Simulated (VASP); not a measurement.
# ZrIn (P4/mmm) in VASP: further runs

ZrIn is run at these levels: r2SCAN; tasks: single point.

Everything below comes from runs of VASP 6.6.1. Logs are shortened: lines on timing, memory, paths and dates and some standing lists are left out, and cuts for length are marked.

## 1. The cell of the first run

Symmetry: P4/mmm, No. 123, tetragonal system. Conventional cell: a = 3.145 Å, b = 3.145 Å, c = 4.440 Å, α = 90.00°, β = 90.00°, γ = 90.00°. Within 4.1 Å of Zr (site symmetry 4/mmm) lie 8 In at 3.14 Å and 4 Zr at 3.14 Å. In (site symmetry 4/mmm) has 8 Zr at 3.14 Å and 4 In at 3.14 Å within 4.1 Å.

## 2. Single point, r2SCAN

Contents of POSCAR:

```
ZrIn
1.0
    3.1445757980      0.0000000000      0.0000000000
    0.0000000000      3.1445757980      0.0000000000
    0.0000000000      0.0000000000      4.4396646061
Zr In
1 1
Direct
    0.0000000000      0.0000000000      0.0000000000
    0.5000000000      0.5000000000      0.5000000000
```

Contents of INCAR.step1:

```
ALGO = Normal ; EDIFF = 1E-4
ENCUT = 520 ; GGA = PE
ISMEAR = 0 ; LASPH = T
LCHARG = F ; LREAL = F
LWAVE = T ; NBANDS = 20
NELM = 100 ; PREC = Accurate
SIGMA = 0.1
```

Contents of INCAR.step2:

```
ALGO = Normal ; EDIFF = 1E-6
ENCUT = 520 ; ISIF = 2
ISMEAR = 0 ; ISTART = 1
LASPH = T ; LCHARG = T
LELF = T ; LMIXTAU = T
LREAL = F ; LVHAR = T
LWAVE = F ; METAGGA = R2SCAN
NBANDS = 20 ; NELM = 100
PREC = Accurate ; SIGMA = 0.1
```

Contents of KPOINTS:

```
k-points
0
Gamma
  14 14 10
```

Potentials or basis: VASP PAW PBE potentials, release 64 (Zr_sv, In_d).

On the command line:

```console
$ cat potpaw_PBE.64/Zr_sv/POTCAR potpaw_PBE.64/In_d/POTCAR > POTCAR
$ cp INCAR.step1 INCAR
$ mpirun -np 1 vasp_std > vasp.out
$ cp INCAR.step2 INCAR
$ mpirun -np 1 vasp_std > vasp.out
```

OUTCAR:

```text
EDIFF = 1E-6
   ENCUT = 520
   ISIF = 2
   ISMEAR = 0
   ISTART = 1
   LASPH = T
   LREAL = F
   METAGGA = R2SCAN
   NELM = 100
   PREC = Accurate

 ion  position               nearest neighbor table
   1  0.000  0.000  0.000-   2 3.14   2 3.14   2 3.14   2 3.14   2 3.14   2 3.14   2 3.14   2 3.14

   2  0.500  0.500  0.500-   1 3.14   1 3.14   1 3.14   1 3.14   1 3.14   1 3.14   1 3.14   1 3.14

  LATTYP: Found a simple tetragonal cell.
 ALAT       =     3.1445757980
 C/A-ratio  =     1.4118484945

  Lattice vectors:

 A1 = (   3.1445757980,   0.0000000000,   0.0000000000)
 A2 = (   0.0000000000,   3.1445757980,   0.0000000000)
 A3 = (   0.0000000000,   0.0000000000,   4.4396646061)

Analysis of symmetry for initial positions (statically):
=====================================================================
 Subroutine PRICEL returns:
 Original cell was already a primitive cell.

 Routine SETGRP: Setting up the symmetry group for a
 simple tetragonal supercell.

 Subroutine GETGRP returns: Found 16 space group operations
 (whereof 16 operations were pure point group operations)
 out of a pool of 16 trial point group operations.

The static configuration has the point symmetry D_4h.

Analysis of symmetry for dynamics (positions and initial velocities):
=====================================================================
 Subroutine PRICEL returns:
 Original cell was already a primitive cell.

 Routine SETGRP: Setting up the symmetry group for a
 simple tetragonal supercell.

 Subroutine GETGRP returns: Found 16 space group operations
 (whereof 16 operations were pure point group operations)
 out of a pool of 16 trial point group operations.

The dynamic configuration has the point symmetry D_4h.

 Subroutine INISYM returns: Found 16 space group operations
 (whereof 16 operations are pure point group operations),
 and found     1 'primitive' translations

----------------------------------------------------------------------------------------

                                     Primitive cell

  volume of cell :      43.9010

  direct lattice vectors                    reciprocal lattice vectors
     3.144575798  0.000000000  0.000000000     0.318007917  0.000000000  0.000000000
     0.000000000  3.144575798  0.000000000     0.000000000  0.318007917  0.000000000
     0.000000000  0.000000000  4.439664606     0.000000000  0.000000000  0.225242240

  length of vectors
     3.144575798  3.144575798  4.439664606     0.318007917  0.318007917  0.225242240

  position of ions in fractional coordinates (direct lattice)
     0.000000000  0.000000000  0.000000000
     0.500000000  0.500000000  0.500000000

  ion indices of the primitive-cell ions
   primitive index   ion index
                 1           1
                 2           2

----------------------------------------------------------------------------------------

 KPOINTS: k-points

Automatic generation of k-mesh.
 Grid dimensions read from file:
 generate k-points for:   14   14   10

 Generating k-lattice:

  Cartesian coordinates                     Fractional coordinates (reciprocal lattice)
     0.022714851  0.000000000  0.000000000     0.071428571  0.000000000  0.000000000
     0.000000000  0.022714851  0.000000000     0.000000000  0.071428571  0.000000000
     0.000000000  0.000000000  0.022524224     0.000000000  0.000000000  0.100000000

  Length of vectors
     0.022714851  0.022714851  0.022524224

  Shift w.r.t. Gamma in fractional coordinates (k-lattice)
     0.000000000  0.000000000  0.000000000

 Subroutine IBZKPT returns following result:
 ===========================================

 Found    216 irreducible k-points:

 Following reciprocal coordinates:
            Coordinates               Weight
  0.000000  0.000000  0.000000      1.000000
  0.071429  0.000000  0.000000      4.000000
  0.142857  0.000000  0.000000      4.000000
  0.214286  0.000000  0.000000      4.000000
  0.285714  0.000000  0.000000      4.000000
  0.357143  0.000000  0.000000      4.000000
[... 16 lines left out ...]
  0.285714  0.214286  0.000000      8.000000
  0.357143  0.214286  0.000000      8.000000
 [... further k-points ...]
   k-points           NKPTS =    216   k-points in BZ     NKDIM =    216   number of bands    NBANDS=     20
   number of dos      NEDOS =    301   number of ions     NIONS =      2
   total plane-waves  NPLWV =  20736
   dimension x,y,z NGX =    24 NGY =   24 NGZ =   36
   dimension x,y,z NGXF=    48 NGYF=   48 NGZF=   72
   ions per type =               1   1
   NGX,Y,Z   is equivalent  to a cutoff of  12.69, 12.69, 13.48 a.u.
   NGXF,Y,Z  is equivalent  to a cutoff of  25.38, 25.38, 26.96 a.u.
 SYSTEM =  unknown system
   PREC   = accura    normal or accurate (medium, high low for compatibility)
   ISTART =      1    job   : 0-new  1-cont  2-samecut
   ICHARG =      0    charge: 1-file 2-atom 10-const
   ISPIN  =      1    spin polarized calculation?
   LNONCOLLINEAR =      F non collinear calculations
   LSORBIT =      F    spin-orbit coupling
   LASPH  =      T    aspherical Exc in radial PAW
   ENCUT  =  520.0 eV  38.22 Ry    6.18 a.u.   5.85  5.85  8.25*2*pi/ulx,y,z
   NELM   =    100;   NELMIN=  2; NELMDL=  0     # of ELM steps
   EDIFF  = 0.1E-05   stopping-criterion for ELM
   LREAL  =      F    real-space projection
   EDIFFG = 0.1E-04   stopping-criterion for IOM
   NSW    =      0    number of steps for IOM
   IBRION =     -1    ionic relax: 0-MD 1-quasi-New 2-CG
   NFREE  =      0    steps in history (QN), initial steepest desc. (CG)
   ISIF   =      2    stress and relaxation
   ISYM   =      2    0-nonsym 1-usesym 2-fastsym
   POTIM  = 0.5000    time-step for ionic-motion
   TEBEG  =    0.0;   TEEND  =   0.0 temperature during run
   PSTRESS=    0.0 pullay stress
   NELECT =      25.0000    total number of electrons
   NUPDOWN=      -1.0000    fix difference up-down
   EMIN   =  10.00;   EMAX   =-10.00  energy-range for DOS
   EFERMI =   0.00;   METHOD = LEGACY
   ISMEAR =     0;   SIGMA  =   0.10  broadening in eV -4-tet -1-fermi 0-gaus
   EFERMI_NEDOS =   21; number of points for ismear=-14 and -15
   IALGO  =     38    algorithm
   IMIX   =      4    mixing-type and parameters
     AMIX     =   0.40;   BMIX     =  1.00
     AMIX_MAG =   1.60;   BMIX_MAG =  1.00
  volume/ion in A,a.u.               =      21.95       148.13
  Fermi-wavevector in a.u.,A,eV,Ry     =   1.356949  2.564261 25.052537  1.841310
  Thomas-Fermi vector in A             =   2.483909
   LORBIT       =      0    0 simple, 1 ext, 2 COOP (PROOUT), +10 PAW based schemes
   METAGGA = R2SCAN    functional components
   LHFCALC =     F    Hartree Fock is set to
   AEXX    =    0.0000 exact exchange contribution
   IVDW    =     0    specifies the selected vdW correction
   LEPSILON=     F    determine dielectric tensor
   LRPA    =     F    only Hartree local field effects (RPA)
 non-spin polarized calculation
 Gauss-broadening in eV      SIGMA  =   0.10
  energy-cutoff  :      520.00
  volume of cell :       43.90
 maximum number of plane-waves:      1208
 NGX is ok and might be reduce to    24
   NGX = 11   NGY = 11   NGZ = 17

 number of electron      25.0000007 magnetization

 Free energy of the ion-electron system (eV)
  ---------------------------------------------------
  ext. energy  EPLUGINS =         0.00000000
  ---------------------------------------------------
  free energy    TOTEN  =       -46.19952561 eV

  energy without entropy =      -46.19290907  energy(sigma->0) =      -46.19621734

 E-fermi :   9.5192     XC(G=0): -12.1991

 val. band max:        9.5155215938   @ k =   0.1429   0.1429   0.2000
 cond. band min:       9.5417990623   @ k =   0.3571   0.1429   0.3000
 fundamental gap:      0.0262774685
 Fermi energy:         9.5191753929

 k-point     1 :       0.0000    0.0000    0.0000
  band No.  band energies     occupation
      1     -41.0640      2.00000
      2     -18.5901      2.00000
      3     -18.0114      2.00000
      4     -18.0114      2.00000
      5      -5.7095      2.00000
      6      -5.4354      2.00000
[... 12 lines left out ...]
     19      16.8107      0.00000
     20      21.3572      0.00000

 k-point     2 :       0.0714    0.0000    0.0000
  band No.  band energies     occupation
      1     -41.0608      2.00000
      2     -18.5864      2.00000
      3     -18.0462      2.00000
      4     -18.0086      2.00000
      5      -5.6924      2.00000
      6      -5.4244      2.00000
[... 12 lines left out ...]
     19      17.1100      0.00000
     20      21.5266      0.00000

 k-point     3 :       0.1429    0.0000    0.0000
  band No.  band energies     occupation
      1     -41.0518      2.00000
      2     -18.5761      2.00000
      3     -18.1427      2.00000
      4     -18.0008      2.00000
      5      -5.6492      2.00000
      6      -5.3890      2.00000
[... 12 lines left out ...]
     19      17.2289      0.00000
     20      21.6144      0.00000

 k-point     4 :       0.2143    0.0000    0.0000
  band No.  band energies     occupation
      1     -41.0388      2.00000
      2     -18.5612      2.00000
      3     -18.2795      2.00000
      4     -17.9895      2.00000
      5      -5.5999      2.00000
      6      -5.3249      2.00000
[... 12 lines left out ...]
     19      18.0122      0.00000
     20      21.0064      0.00000

 k-point     5 :       0.2857    0.0000    0.0000
  band No.  band energies     occupation
      1     -41.0243      2.00000
      2     -18.5446      2.00000
      3     -18.4281      2.00000
      4     -17.9769      2.00000
      5      -5.5605      2.00000
      6      -5.3178      2.00000
[... 12 lines left out ...]
     19      18.9254      0.00000
     20      20.3975      0.00000

 k-point     6 :       0.3571    0.0000    0.0000
  band No.  band energies     occupation
      1     -41.0112      2.00000
      2     -18.5591      2.00000
      3     -18.5296      2.00000
      4     -17.9656      2.00000
      5      -5.5340      2.00000
      6      -5.3575      2.00000
[... 12 lines left out ...]
     19      19.9555      0.00000
     20      20.0699      0.00000

 k-point     7 :       0.4286    0.0000    0.0000
  band No.  band energies     occupation
      1     -41.0021      2.00000
      2     -18.6483      2.00000
      3     -18.5192      2.00000
      4     -17.9577      2.00000
      5      -5.5187      2.00000
      6      -5.3847      2.00000
[... 12 lines left out ...]
     19      19.3941      0.00000
     20      20.1461      0.00000
[... 277 lines left out ...]
 k-point    20 :       0.4286    0.1429    0.0000
  band No.  band energies     occupation
      1     -40.9903      2.00000
      2     -18.6307      2.00000
      3     -18.5043      2.00000
      4     -18.0809      2.00000
      5      -5.4197      2.00000
      6      -5.3903      2.00000
[... 12 lines left out ...]
     19      18.2857      0.00000
     20      18.8349      0.00000

 k-point    21 :       0.5000    0.1429    0.0000
  band No.  band energies     occupation
      1     -40.9871      2.00000
      2     -18.6619      2.00000
      3     -18.5006      2.00000
      4     -18.0777      2.00000
      5      -5.4150      2.00000
      6      -5.4003      2.00000
[... 12 lines left out ...]
     19      18.0687      0.00000
     20      18.7938      0.00000

 k-point    22 :       0.2143    0.2143    0.0000
  band No.  band energies     occupation
      1     -41.0140      2.00000
      2     -18.5316      2.00000
      3     -18.2620      2.00000
      4     -18.2402      2.00000
      5      -5.4200      2.00000
      6      -5.3011      2.00000
[... 12 lines left out ...]
     19      18.1446      0.00000
     20      21.7176      0.00000

 k-point    23 :       0.2857    0.2143    0.0000
  band No.  band energies     occupation
      1     -40.9997      2.00000
      2     -18.5146      2.00000
      3     -18.3970      2.00000
      4     -18.2341      2.00000
      5      -5.3567      2.00000
      6      -5.3323      2.00000
[... 12 lines left out ...]
     19      18.1422      0.00000
     20      20.6274      0.00000

 k-point    24 :       0.3571    0.2143    0.0000
  band No.  band energies     occupation
      1     -40.9867      2.00000
      2     -18.5247      2.00000
      3     -18.4992      2.00000
      4     -18.2198      2.00000
      5      -5.3797      2.00000
      6      -5.3667      2.00000
[... 12 lines left out ...]
     19      17.9855      0.00000
     20      19.5984      0.00000

 [... further k-points ...]

------------------------ aborting loop because EDIFF is reached ----------------------------------------

  FORCE on cell =-STRESS in cart. coord.  units (eV):
  Direction    XX          YY          ZZ          XY          YZ          ZX
  --------------------------------------------------------------------------------------
  -------------------------------------------------------------------------------------
  Total        0.0252002      0.0252002      0.0247189      0.0000000      0.0000000      0.0000000
  in kB        0.9196865      0.9196865      0.9021227      0.0000000      0.0000000      0.0000000
  external PRESSURE =       0.9138319 kB  Pullay stress =       0.0000000 kB

 VOLUME and BASIS-vectors are now :
 -----------------------------------------------------------------------------
  energy-cutoff  :      520.00
  volume of cell :       43.90
      direct lattice vectors                 reciprocal lattice vectors
     3.144575798  0.000000000  0.000000000     0.318007917  0.000000000  0.000000000
     0.000000000  3.144575798  0.000000000     0.000000000  0.318007917  0.000000000
     0.000000000  0.000000000  4.439664606     0.000000000  0.000000000  0.225242240

 POSITION                                       TOTAL-FORCE (eV/Angst)
 -----------------------------------------------------------------------------------
      0.00000      0.00000      0.00000         0.000000      0.000000      0.000000
      1.57229      1.57229      2.21983         0.000000      0.000000      0.000000
 -----------------------------------------------------------------------------------
    total drift:                                0.000000      0.000000     -0.000000

  FREE ENERGIE OF THE ION-ELECTRON SYSTEM (eV)
  ---------------------------------------------------
  free  energy   TOTEN  =       -46.1995256126 eV

  energy  without entropy=      -46.1929090664  energy(sigma->0) =      -46.19621734
```

Wall time 2.9 min (1 thread of Intel Xeon 6975P-C (Granite Rapids), shared host); peak memory 0.31 GiB.

Results:

```yaml
Free_energy: -46.1995 eV
Pressure: 0.1 GPa
Band_gap_on_the_k_mesh: zero (an odd number of electrons rules out a gap without spin polarisation)
```

Levels at points of the mesh, in eV from the Fermi level:
| k point | band 11 | band 12 | band 13 | band 14 | band 15 | band 16 |
| --- | --- | --- | --- | --- | --- | --- |
| (0.00, 0.00, 0.00) | -1.77 | -1.23 | -0.36 | 3.12 | 3.12 | 4.76 |
| (0.50, 0.00, 0.00) | -4.68 | -2.14 | -0.64 | 2.10 | 3.37 | 5.48 |
| (0.50, 0.50, 0.00) | -0.87 | -0.87 | 0.37 | 0.37 | 0.47 | 3.81 |
| (0.00, 0.00, 0.50) | -5.25 | -1.24 | 0.74 | 2.02 | 2.02 | 4.73 |
| (0.50, 0.00, 0.50) | -2.93 | -1.18 | -1.12 | 2.21 | 2.50 | 3.26 |
| (0.50, 0.50, 0.50) | -2.81 | -2.81 | -0.65 | 2.70 | 4.26 | 5.21 |

Caveat: the PAW data sets were made with another functional, which shifts forces and pressure a little; spin-orbit coupling is left out, which moves the levels of the heavy elements.

(Part 1 of 2 ends here.)
